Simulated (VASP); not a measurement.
# ZnBr2 (C2/m): band edges, masses and strain, part 7 of 11

Wanted: where the band edges of ZnBr2 lie, how heavy the carriers are and how strain moves the gap. The start is a computed cell from the Materials Project.

VASP 6.6.1, plane waves and PAW; the level of theory is named at each step.

So far, least gap on mesh and path (eV): step 3 (bands on a dense mesh, PBEsol) 3.08; step 5 (bands with spin-orbit coupling, PBEsol, spin-orbit coupling) 3.03; step 8 (bands on the mesh of the strain series, PBEsol) 3.08; step 10 (bands of the strained cell, strain hydrostatic -0.5 %, PBEsol) 3.09.

### 12. Bands of the strained cell, strain hydrostatic 0.5 %

Level of this step: PBEsol; plane waves and PAW (Zn, Br) (VASP).

INCAR reads:

```
SYSTEM = ZnBr2
PREC = Accurate
ENCUT = 400
EDIFF = 1E-06
NELM = 100
ISMEAR = 0
SIGMA = 0.02
LREAL = .FALSE.
ALGO = Normal
GGA = PS
NBANDS = 26
LORBIT = 11
LWAVE = .FALSE.
LCHARG = .FALSE.
KPAR = 4
ISIF = 2
```

POSCAR reads:

```
ZnBr2
1.0
    3.1762723500     -2.1512346600      0.0000000000
    3.1762723500      2.1512346600      0.0000000000
   -1.2468733500      0.0000000000      6.9906222150
Zn Br
1 2
Direct
    0.0000000000      0.0000000000      0.0000000000
    0.2688136903      0.2688136903      0.7986031722
    0.7311863097      0.7311863097      0.2013968278
```

KPOINTS reads:

```
Automatic mesh
0
Gamma
8 8 4
0 0 0
```

KPOINTS_OPT reads:

```
Line mode
16
Line-mode
Reciprocal
  0.00000000   0.00000000   0.00000000 GAMMA
 -0.50000000  -0.50000000   0.00000000 Y

 -0.50000000  -0.50000000   0.00000000 Y
 -0.52461403  -0.52461403   0.31338310 F

 -0.52461403  -0.52461403   0.31338310 F
 -0.50000000  -0.50000000   0.50000000 L

 -0.50000000  -0.50000000   0.50000000 L
 -0.65026107  -0.34973893   0.50000000 I

 -0.34973893   0.34973893   0.50000000 I1
  0.00000000   0.00000000   0.50000000 Z

  0.00000000   0.00000000   0.50000000 Z
 -0.47538597  -0.47538597   0.68661690 F1

 -0.50000000  -0.50000000   0.00000000 Y
 -0.63167368  -0.36832632   0.00000000 X1

 -0.36832632   0.36832632   0.00000000 X
  0.00000000   0.00000000   0.00000000 GAMMA

  0.00000000   0.00000000   0.00000000 GAMMA
 -0.50000000   0.00000000   0.00000000 N

 -0.50000000   0.00000000   0.50000000 M
  0.00000000   0.00000000   0.00000000 GAMMA
```

PAW data sets: Zn and Br (PBE family, release 64).

Launch:

```bash
> mpirun -np 4 vasp_std
```

The program printed:

```text
[... set-up lines as in an earlier step ...]
 entering main loop
       N       E                     dE             d eps       ncg     rms          rms(c)
DAV:   1     0.161756835146E+03    0.16176E+03   -0.97208E+03  4064   0.803E+02
DAV:   2     0.101716545705E+02   -0.15159E+03   -0.14078E+03  4394   0.209E+02
DAV:   3    -0.765684988029E+01   -0.17829E+02   -0.17648E+02  5052   0.749E+01
DAV:   4    -0.796583514402E+01   -0.30899E+00   -0.30871E+00  4578   0.108E+01
[...]
DAV:  11    -0.753428615718E+01   -0.28393E-04   -0.26265E-05  4404   0.414E-02    0.731E-03
DAV:  12    -0.753428824264E+01   -0.20855E-05   -0.63293E-06  4912   0.309E-02    0.295E-03
DAV:  13    -0.753428907650E+01   -0.83386E-06   -0.11186E-06  3968   0.622E-03
   1 F= -.75342891E+01 E0= -.75342891E+01  d E =-.450712E-30
 Start KPOINTS_OPT (optional k-point list driver)
k-point batch [1-78\160]
       N       E                     dE             ncg
DAV:   1     0.480583754515E+03   -0.51050E+05     4056
DAV:   2    -0.112830220807E+05   -0.11764E+05     4466
DAV:   3    -0.126592581404E+05   -0.13762E+04     5156
DAV:   4    -0.126823396436E+05   -0.23082E+02     4678
DAV:   5    -0.126824934834E+05   -0.15384E+00     5180
DAV:   6    -0.126824955211E+05   -0.20377E-02     4892
DAV:   7    -0.126824955587E+05   -0.37571E-04     5068
DAV:   8    -0.126824955594E+05   -0.71607E-06     3620
[...]
k-point batch [157-160\160]
       N       E                     dE             ncg
DAV:   1     0.366467606468E+05   -0.10529E+03      208
DAV:   2     0.360134095740E+05   -0.63335E+03      232
DAV:   3     0.359403639902E+05   -0.73046E+02      268
DAV:   4     0.359391747790E+05   -0.11892E+01      248
DAV:   5     0.359391665403E+05   -0.82387E-02      244
DAV:   6     0.359391664198E+05   -0.12052E-03      246
DAV:   7     0.359391664172E+05   -0.25726E-05      260
DAV:   8     0.359391664171E+05   -0.57546E-07      182
```

It took 25 s on 4 MPI ranks of Intel Xeon 6975P-C (Granite Rapids), shared host; peak memory 1.3 GiB; 98 s of CPU time.

From OUTCAR (step 12):

```text
  Total       -1.1403778     -1.8317487     -0.1672352      0.0000000      0.0000000     -0.0022515
  in kB      -19.1252886    -30.7202773     -2.8047041      0.0000000      0.0000000     -0.0377606
  external PRESSURE =     -17.5500900 kB  Pullay stress =       0.0000000 kB

 POSITION                                       TOTAL-FORCE (eV/Angst)
 -----------------------------------------------------------------------------------
      0.00000      0.00000      0.00000        -0.000000      0.000000      0.000000
      0.71189      0.00000      5.58273        -0.000200      0.000000      0.000283
      4.39378      0.00000      1.40789         0.000200      0.000000     -0.000283
 -----------------------------------------------------------------------------------
    total drift:                               -0.000000      0.000000     -0.000000

  FREE ENERGIE OF THE ION-ELECTRON SYSTEM (eV)
  ---------------------------------------------------
  free  energy   TOTEN  =        -7.5342890765 eV

  energy  without entropy=       -7.5342890765  energy(sigma->0) =       -7.53428908

[... 2 parts as in an earlier step ...]

[... 1 further part left out ...]
[key lines of the parts left out:]
E-fermi :  -1.1923
```

Electronic bands along the path, in eV, zero at the valence-band top; v1 is the highest filled band, c1 the lowest empty one:

```tsv
point	v4	v3	v2	v1	c1	c2	c3	c4
Γ	-0.51	-0.30	-0.17	-0.09	3.08	4.97	6.37	8.18
0.47 of the way	-1.38	-1.07	-0.36	-0.28	4.17	5.57	7.47	7.69
Y	-2.14	-1.38	-0.57	-0.25	3.34	5.58	7.43	7.68
0.47 of the way	-2.14	-1.38	-0.58	-0.29	3.38	5.66	7.51	7.73
F	-2.12	-1.37	-0.60	-0.39	3.47	5.84	7.78	7.87
0.47 of the way	-2.11	-1.39	-0.62	-0.42	3.50	5.91	7.94	7.98
L	-2.11	-1.39	-0.62	-0.44	3.51	5.94	7.98	8.11
0.53 of the way	-2.31	-1.61	-0.58	-0.33	3.84	6.52	7.59	8.44
I	-2.42	-1.89	-0.45	-0.31	4.29	7.38	7.50	8.50
jump to I1	-2.42	-1.89	-0.45	-0.31	4.29	7.38	7.50	8.50
0.47 of the way	-1.57	-1.24	-0.48	-0.25	4.50	7.07	7.30	7.56
Z	-0.48	-0.34	-0.33	-0.15	3.66	4.99	6.40	7.60
0.47 of the way	-1.31	-1.06	-0.49	-0.38	4.27	6.00	7.43	7.79
F1	-2.12	-1.37	-0.60	-0.39	3.47	5.84	7.78	7.87
jump to Y	-2.14	-1.38	-0.57	-0.25	3.34	5.58	7.43	7.68
0.47 of the way	-2.26	-1.47	-0.61	-0.24	3.56	5.96	7.51	7.65
X1	-2.41	-1.74	-0.57	-0.33	4.09	7.02	7.54	8.08
jump to X	-2.41	-1.74	-0.57	-0.33	4.09	7.02	7.54	8.08
0.53 of the way	-1.60	-1.19	-0.62	-0.11	4.48	6.58	7.27	8.92
Γ	-0.51	-0.30	-0.17	-0.09	3.08	4.97	6.37	8.18
0.53 of the way	-1.56	-0.87	-0.23	-0.08	4.11	5.94	7.06	8.58
N	-1.86	-0.85	-0.51	-0.06	3.85	6.34	8.27	8.63
jump to M	-1.84	-0.76	-0.33	0.00	3.62	5.99	7.86	8.02
0.47 of the way	-1.56	-0.79	-0.20	-0.07	4.15	5.73	6.95	8.71
Γ	-0.51	-0.30	-0.17	-0.09	3.08	4.97	6.37	8.18
```

Of the projections kept (Zn, Br), the largest for each band there; the rest of the weight can lie on other orbitals:

```tsv
point	v4	v3	v2	v1	c1	c2	c3	c4
Γ	Br 0.89	Br 0.98	Br 0.85	Br 1.00	Zn 0.51	Zn 0.64	Zn 0.71	Br 0.62
Y	Br 0.90	Br 0.93	Br 0.91	Br 0.87	Zn 0.58	Zn 0.50	Br 0.71	Zn 0.52
F	Br 0.90	Br 0.93	Br 0.91	Br 0.87	Zn 0.57	Zn 0.50	Br 0.72	Zn 0.51
L	Br 0.90	Br 0.93	Br 0.91	Br 0.87	Zn 0.57	Zn 0.51	Zn 0.51	Br 0.72
I	Br 0.82	Br 0.89	Br 0.94	Br 0.89	Zn 0.52	Br 0.52	Zn 0.51	Br 0.63
I1	Br 0.82	Br 0.89	Br 0.94	Br 0.89	Zn 0.52	Br 0.52	Zn 0.51	Br 0.63
```

The value for the least gap on mesh and path stays at 3.08 eV, as in step 8 (changed since: strain hydrostatic 0.5 %).

### 13. Strained cell, atoms relaxed, strain along x -0.5 %

Edit INCAR of step 12 so:

```diff
@@ -10,3 +10,3 @@
 GGA = PS
-NBANDS = 26
+NBANDS = 19
 LORBIT = 11
@@ -15,2 +15,5 @@
 KPAR = 4
+IBRION = 2
+NSW = 30
 ISIF = 2
+EDIFFG = -0.003
```

POSCAR reads:

```
ZnBr2
1.0
    3.1446676500     -2.1405320000      0.0000000000
    3.1446676500      2.1405320000      0.0000000000
   -1.2344666500      0.0000000000      6.9558430000
Zn Br
1 2
Direct
    0.0000000000      0.0000000000      0.0000000000
    0.2703384834      0.2703384834      0.7969717345
    0.7296615166      0.7296615166      0.2030282655
```

KPOINTS is that of step 12.

Launch:

```bash
> mpirun -np 4 vasp_std
```

The program printed:

```text
[... set-up lines as in an earlier step ...]
 entering main loop
       N       E                     dE             d eps       ncg     rms          rms(c)
DAV:   1     0.162416863227E+03    0.16242E+03   -0.10392E+04  2964   0.111E+03
DAV:   2     0.790701041167E+01   -0.15451E+03   -0.14874E+03  3480   0.253E+02
DAV:   3    -0.770029381100E+01   -0.15607E+02   -0.15535E+02  3384   0.860E+01
DAV:   4    -0.797368488607E+01   -0.27339E+00   -0.27321E+00  3590   0.124E+01
[...]
DAV:  11    -0.755193094320E+01   -0.31766E-04   -0.11547E-04  3236   0.125E-01    0.173E-02
DAV:  12    -0.755193342724E+01   -0.24840E-05   -0.33527E-05  3595   0.983E-02    0.804E-03
DAV:  13    -0.755193326489E+01    0.16235E-06   -0.48887E-06  3596   0.520E-02
   1 F= -.75519333E+01 E0= -.75519333E+01  d E =-.755193E+01
[...]
N       E                     dE             d eps       ncg     rms          rms(c)
DAV:   1    -0.755199990783E+01   -0.66481E-04   -0.73109E-03  3033   0.403E-01    0.452E-02
DAV:   2    -0.755202920711E+01   -0.29299E-04   -0.31928E-04  3396   0.105E-01    0.135E-02
DAV:   3    -0.755202820878E+01    0.99833E-06   -0.24533E-06  3688   0.138E-02
   2 F= -.75520282E+01 E0= -.75520282E+01  d E =-.949439E-04
 trial-energy change:   -0.000095  1 .order   -0.000094   -0.000114   -0.000075
 step:   2.8943(harm=  2.8943)  dis= 0.00426  next Energy=    -7.552098 (dE=-0.165E-03)
[...]
N       E                     dE             d eps       ncg     rms          rms(c)
DAV:   1    -0.755199968096E+01    0.29526E-04   -0.25959E-02  2997   0.759E-01    0.851E-02
DAV:   2    -0.755210223484E+01   -0.10255E-03   -0.11115E-03  3399   0.197E-01    0.273E-02
DAV:   3    -0.755209906605E+01    0.31688E-05   -0.88671E-06  3712   0.282E-02    0.192E-02
DAV:   4    -0.755209743784E+01    0.16282E-05   -0.59125E-06  3318   0.176E-02    0.642E-03
DAV:   5    -0.755209734068E+01    0.97160E-07   -0.86412E-07  1758   0.830E-03
   3 F= -.75520973E+01 E0= -.75520973E+01  d E =-.164076E-03
[...]
reached required accuracy - stopping structural energy minimisation
```

It took 16 s on 4 MPI ranks; peak memory 0.98 GiB.

OUTCAR, selected parts (step 13):

```text
  Total       -0.8117195     -1.7776161     -0.1721049      0.0000000      0.0000000     -0.0075537
  in kB      -13.8880201    -30.4139145     -2.9446079      0.0000000      0.0000000     -0.1292390
  external PRESSURE =     -15.7488475 kB  Pullay stress =       0.0000000 kB

 POSITION                                       TOTAL-FORCE (eV/Angst)
 -----------------------------------------------------------------------------------
      0.00000      0.00000      0.00000        -0.000000      0.000000      0.000000
      0.71864      0.00000      5.53935         0.001991      0.000000      0.000852
      4.33623      0.00000      1.41649        -0.001991      0.000000     -0.000852
 -----------------------------------------------------------------------------------
    total drift:                                0.000000      0.000000     -0.000000

  FREE ENERGIE OF THE ION-ELECTRON SYSTEM (eV)
  ---------------------------------------------------
  free  energy   TOTEN  =        -7.5520973407 eV

  energy  without entropy=       -7.5520973407  energy(sigma->0) =       -7.55209734

[... 2 parts as in an earlier step ...]

[... 2 further parts left out ...]
[key lines of the parts left out:]
E-fermi :  -1.0945
```

Hardly anything moved in the relaxation; the energy changed by under 0.2 meV an atom.

### 14. Bands of the strained cell, strain along x -0.5 %

Edit INCAR of step 13 so:

```diff
@@ -10,3 +10,3 @@
 GGA = PS
-NBANDS = 19
+NBANDS = 26
 LORBIT = 11
@@ -15,5 +15,2 @@
 KPAR = 4
-IBRION = 2
-NSW = 30
 ISIF = 2
-EDIFFG = -0.003
```

POSCAR reads:

```
ZnBr2
1.0
    3.1446676500     -2.1405320000      0.0000000000
    3.1446676500      2.1405320000      0.0000000000
   -1.2344666500      0.0000000000      6.9558430000
Zn Br
1 2
Direct
    0.0000000000      0.0000000000      0.0000000000
    0.2705716629      0.2705716629      0.7963596163
    0.7294283371      0.7294283371      0.2036403837
```

KPOINTS is that of step 13.

KPOINTS_OPT reads:

```
Line mode
16
Line-mode
Reciprocal
  0.00000000   0.00000000   0.00000000 GAMMA
 -0.50000000  -0.50000000   0.00000000 Y

 -0.50000000  -0.50000000   0.00000000 Y
 -0.52436851  -0.52436851   0.31328672 F

 -0.52436851  -0.52436851   0.31328672 F
 -0.50000000  -0.50000000   0.50000000 L

 -0.50000000  -0.50000000   0.50000000 L
 -0.64910563  -0.35089437   0.50000000 I

 -0.35089437   0.35089437   0.50000000 I1
  0.00000000   0.00000000   0.50000000 Z

  0.00000000   0.00000000   0.50000000 Z
 -0.47563149  -0.47563149   0.68671328 F1

 -0.50000000  -0.50000000   0.00000000 Y
 -0.63051824  -0.36948176   0.00000000 X1

 -0.36948176   0.36948176   0.00000000 X
  0.00000000   0.00000000   0.00000000 GAMMA

  0.00000000   0.00000000   0.00000000 GAMMA
 -0.50000000   0.00000000   0.00000000 N

 -0.50000000   0.00000000   0.50000000 M
  0.00000000   0.00000000   0.00000000 GAMMA
```

Launch:

```bash
> mpirun -np 4 vasp_std
```

The program printed:

```text
[... set-up lines as in an earlier step ...]
 entering main loop
       N       E                     dE             d eps       ncg     rms          rms(c)
DAV:   1     0.162387693039E+03    0.16239E+03   -0.97596E+03  4056   0.812E+02
DAV:   2     0.101340477470E+02   -0.15225E+03   -0.14137E+03  4494   0.210E+02
DAV:   3    -0.767747337156E+01   -0.17812E+02   -0.17634E+02  5008   0.748E+01
DAV:   4    -0.797508342038E+01   -0.29761E+00   -0.29739E+00  4690   0.106E+01
[...]
DAV:  11    -0.755209447817E+01   -0.25077E-04   -0.23553E-05  4440   0.401E-02    0.785E-03
DAV:  12    -0.755209637745E+01   -0.18993E-05   -0.63290E-06  4904   0.310E-02    0.295E-03
DAV:  13    -0.755209702513E+01   -0.64768E-06   -0.98161E-07  3948   0.593E-03
   1 F= -.75520970E+01 E0= -.75520970E+01  d E =-.121414E-35
 Start KPOINTS_OPT (optional k-point list driver)
k-point batch [1-78\160]
       N       E                     dE             ncg
DAV:   1     0.731774638424E+03   -0.50986E+05     4056
DAV:   2    -0.110654319119E+05   -0.11797E+05     4514
DAV:   3    -0.124374267160E+05   -0.13720E+04     5086
DAV:   4    -0.124597861642E+05   -0.22359E+02     4604
DAV:   5    -0.124599328656E+05   -0.14670E+00     5262
DAV:   6    -0.124599347584E+05   -0.18928E-02     4808
DAV:   7    -0.124599347920E+05   -0.33604E-04     5162
DAV:   8    -0.124599347926E+05   -0.61505E-06     3510
[...]
k-point batch [157-160\160]
       N       E                     dE             ncg
DAV:   1     0.368512833501E+05   -0.90362E+02      208
DAV:   2     0.362170012154E+05   -0.63428E+03      208
DAV:   3     0.361392030642E+05   -0.77798E+02      258
DAV:   4     0.361377482136E+05   -0.14549E+01      232
DAV:   5     0.361377384398E+05   -0.97739E-02      270
DAV:   6     0.361377383045E+05   -0.13529E-03      238
DAV:   7     0.361377383017E+05   -0.27808E-05      270
DAV:   8     0.361377383016E+05   -0.59437E-07      172
```

Wall time 26 s (4 MPI ranks); peak memory 1.2 GiB.

OUTCAR, selected parts (step 14):

```text
  Total       -0.8059608     -1.7724790     -0.1698721      0.0000000      0.0000000     -0.0078844
  in kB      -13.7894908    -30.3260215     -2.9064074      0.0000000      0.0000000     -0.1348971
  external PRESSURE =     -15.6739732 kB  Pullay stress =       0.0000000 kB

 POSITION                                       TOTAL-FORCE (eV/Angst)
 -----------------------------------------------------------------------------------
      0.00000      0.00000      0.00000         0.000000      0.000000      0.000000
      0.71864      0.00000      5.53935         0.001974      0.000000      0.000655
      4.33623      0.00000      1.41649        -0.001974      0.000000     -0.000655
 -----------------------------------------------------------------------------------
    total drift:                               -0.000000     -0.000000      0.000000

  FREE ENERGIE OF THE ION-ELECTRON SYSTEM (eV)
  ---------------------------------------------------
  free  energy   TOTEN  =        -7.5520970251 eV

  energy  without entropy=       -7.5520970251  energy(sigma->0) =       -7.55209703

[... 2 parts as in an earlier step ...]

[... 1 further part left out ...]
[key lines of the parts left out:]
E-fermi :  -1.0335
```

Electronic bands along the path, in eV, zero at the valence-band top; v1 is the highest filled band, c1 the lowest empty one:

```tsv
point	v4	v3	v2	v1	c1	c2	c3	c4
Γ	-0.51	-0.33	-0.16	-0.10	3.10	4.96	6.41	8.25
0.47 of the way	-1.41	-1.11	-0.40	-0.31	4.18	5.56	7.49	7.73
Y	-2.20	-1.42	-0.62	-0.28	3.27	5.52	7.39	7.61
0.47 of the way	-2.19	-1.41	-0.63	-0.32	3.31	5.59	7.47	7.67
F	-2.17	-1.40	-0.65	-0.42	3.41	5.78	7.74	7.82
0.47 of the way	-2.17	-1.41	-0.67	-0.46	3.44	5.85	7.90	7.96
L	-2.16	-1.42	-0.67	-0.48	3.45	5.88	7.93	8.10
0.47 of the way	-2.33	-1.60	-0.64	-0.39	3.72	6.34	7.60	8.37
I	-2.47	-1.95	-0.49	-0.35	4.27	7.32	7.46	8.46
jump to I1	-2.47	-1.95	-0.49	-0.35	4.27	7.32	7.46	8.46
0.47 of the way	-1.62	-1.28	-0.52	-0.29	4.54	7.03	7.37	7.64
Z	-0.48	-0.36	-0.34	-0.13	3.72	4.99	6.44	7.63
0.47 of the way	-1.34	-1.10	-0.54	-0.41	4.28	6.01	7.46	7.80
F1	-2.17	-1.40	-0.65	-0.42	3.41	5.78	7.74	7.82
jump to Y	-2.20	-1.42	-0.62	-0.28	3.27	5.52	7.39	7.61
0.47 of the way	-2.31	-1.50	-0.66	-0.27	3.49	5.90	7.45	7.61
X1	-2.47	-1.79	-0.61	-0.38	4.05	6.96	7.51	8.05
jump to X	-2.47	-1.79	-0.61	-0.38	4.05	6.96	7.51	8.05
0.47 of the way	-1.81	-1.39	-0.74	-0.18	4.63	6.87	7.72	8.94
Γ	-0.51	-0.33	-0.16	-0.10	3.10	4.96	6.41	8.25
0.47 of the way	-1.44	-0.85	-0.25	-0.07	4.11	5.89	6.81	8.58
N	-1.89	-0.90	-0.55	-0.05	3.87	6.40	8.23	8.56
jump to M	-1.86	-0.81	-0.35	0.00	3.61	6.02	7.83	7.96
0.53 of the way	-1.44	-0.79	-0.23	-0.07	4.18	5.72	6.73	8.56
Γ	-0.51	-0.33	-0.16	-0.10	3.10	4.96	6.41	8.25
```

Of the projections kept (Zn, Br), the largest for each band there; the rest of the weight can lie on other orbitals:

```tsv
point	v4	v3	v2	v1	c1	c2	c3	c4
Γ	Br 0.89	Br 0.98	Br 0.85	Br 1.00	Zn 0.51	Zn 0.63	Zn 0.71	Br 0.62
Y	Br 0.90	Br 0.93	Br 0.90	Br 0.87	Zn 0.59	Zn 0.50	Br 0.71	Zn 0.52
F	Br 0.90	Br 0.93	Br 0.90	Br 0.87	Zn 0.58	Zn 0.50	Br 0.71	Zn 0.51
L	Br 0.90	Br 0.93	Br 0.90	Br 0.87	Zn 0.58	Zn 0.51	Zn 0.51	Br 0.72
I	Br 0.82	Br 0.89	Br 0.94	Br 0.89	Zn 0.52	Br 0.53	Zn 0.51	Br 0.62
I1	Br 0.82	Br 0.89	Br 0.94	Br 0.89	Zn 0.52	Br 0.53	Zn 0.51	Br 0.62
```

For the least gap on mesh and path, step 8 gave 3.08 eV; this run, with strain along x -0.5 %, gives 3.10 eV.

[end of part 7 of 11]

[Lines on the potential files, build, host, timing and source positions are cut from VASP's logs without a mark.]

[Logs are printed without paths, hosts, clocks, repeated set-up lines and the standing remarks that a program may print on its own settings, such as how far it seeks lower states.]

[Hosts, paths, dates, database ids (printed as entryN), source tags and the programs' standing remarks are cut or masked in the printed files.]

[In band tables of VASP the shares of atoms and orbitals are scaled to a sum of 1 inside the atoms' spheres.]

[Gaps and slopes under strain along one axis are those of the sampled path and mesh points; where strain splits equal valleys, another of them can be the edge.]
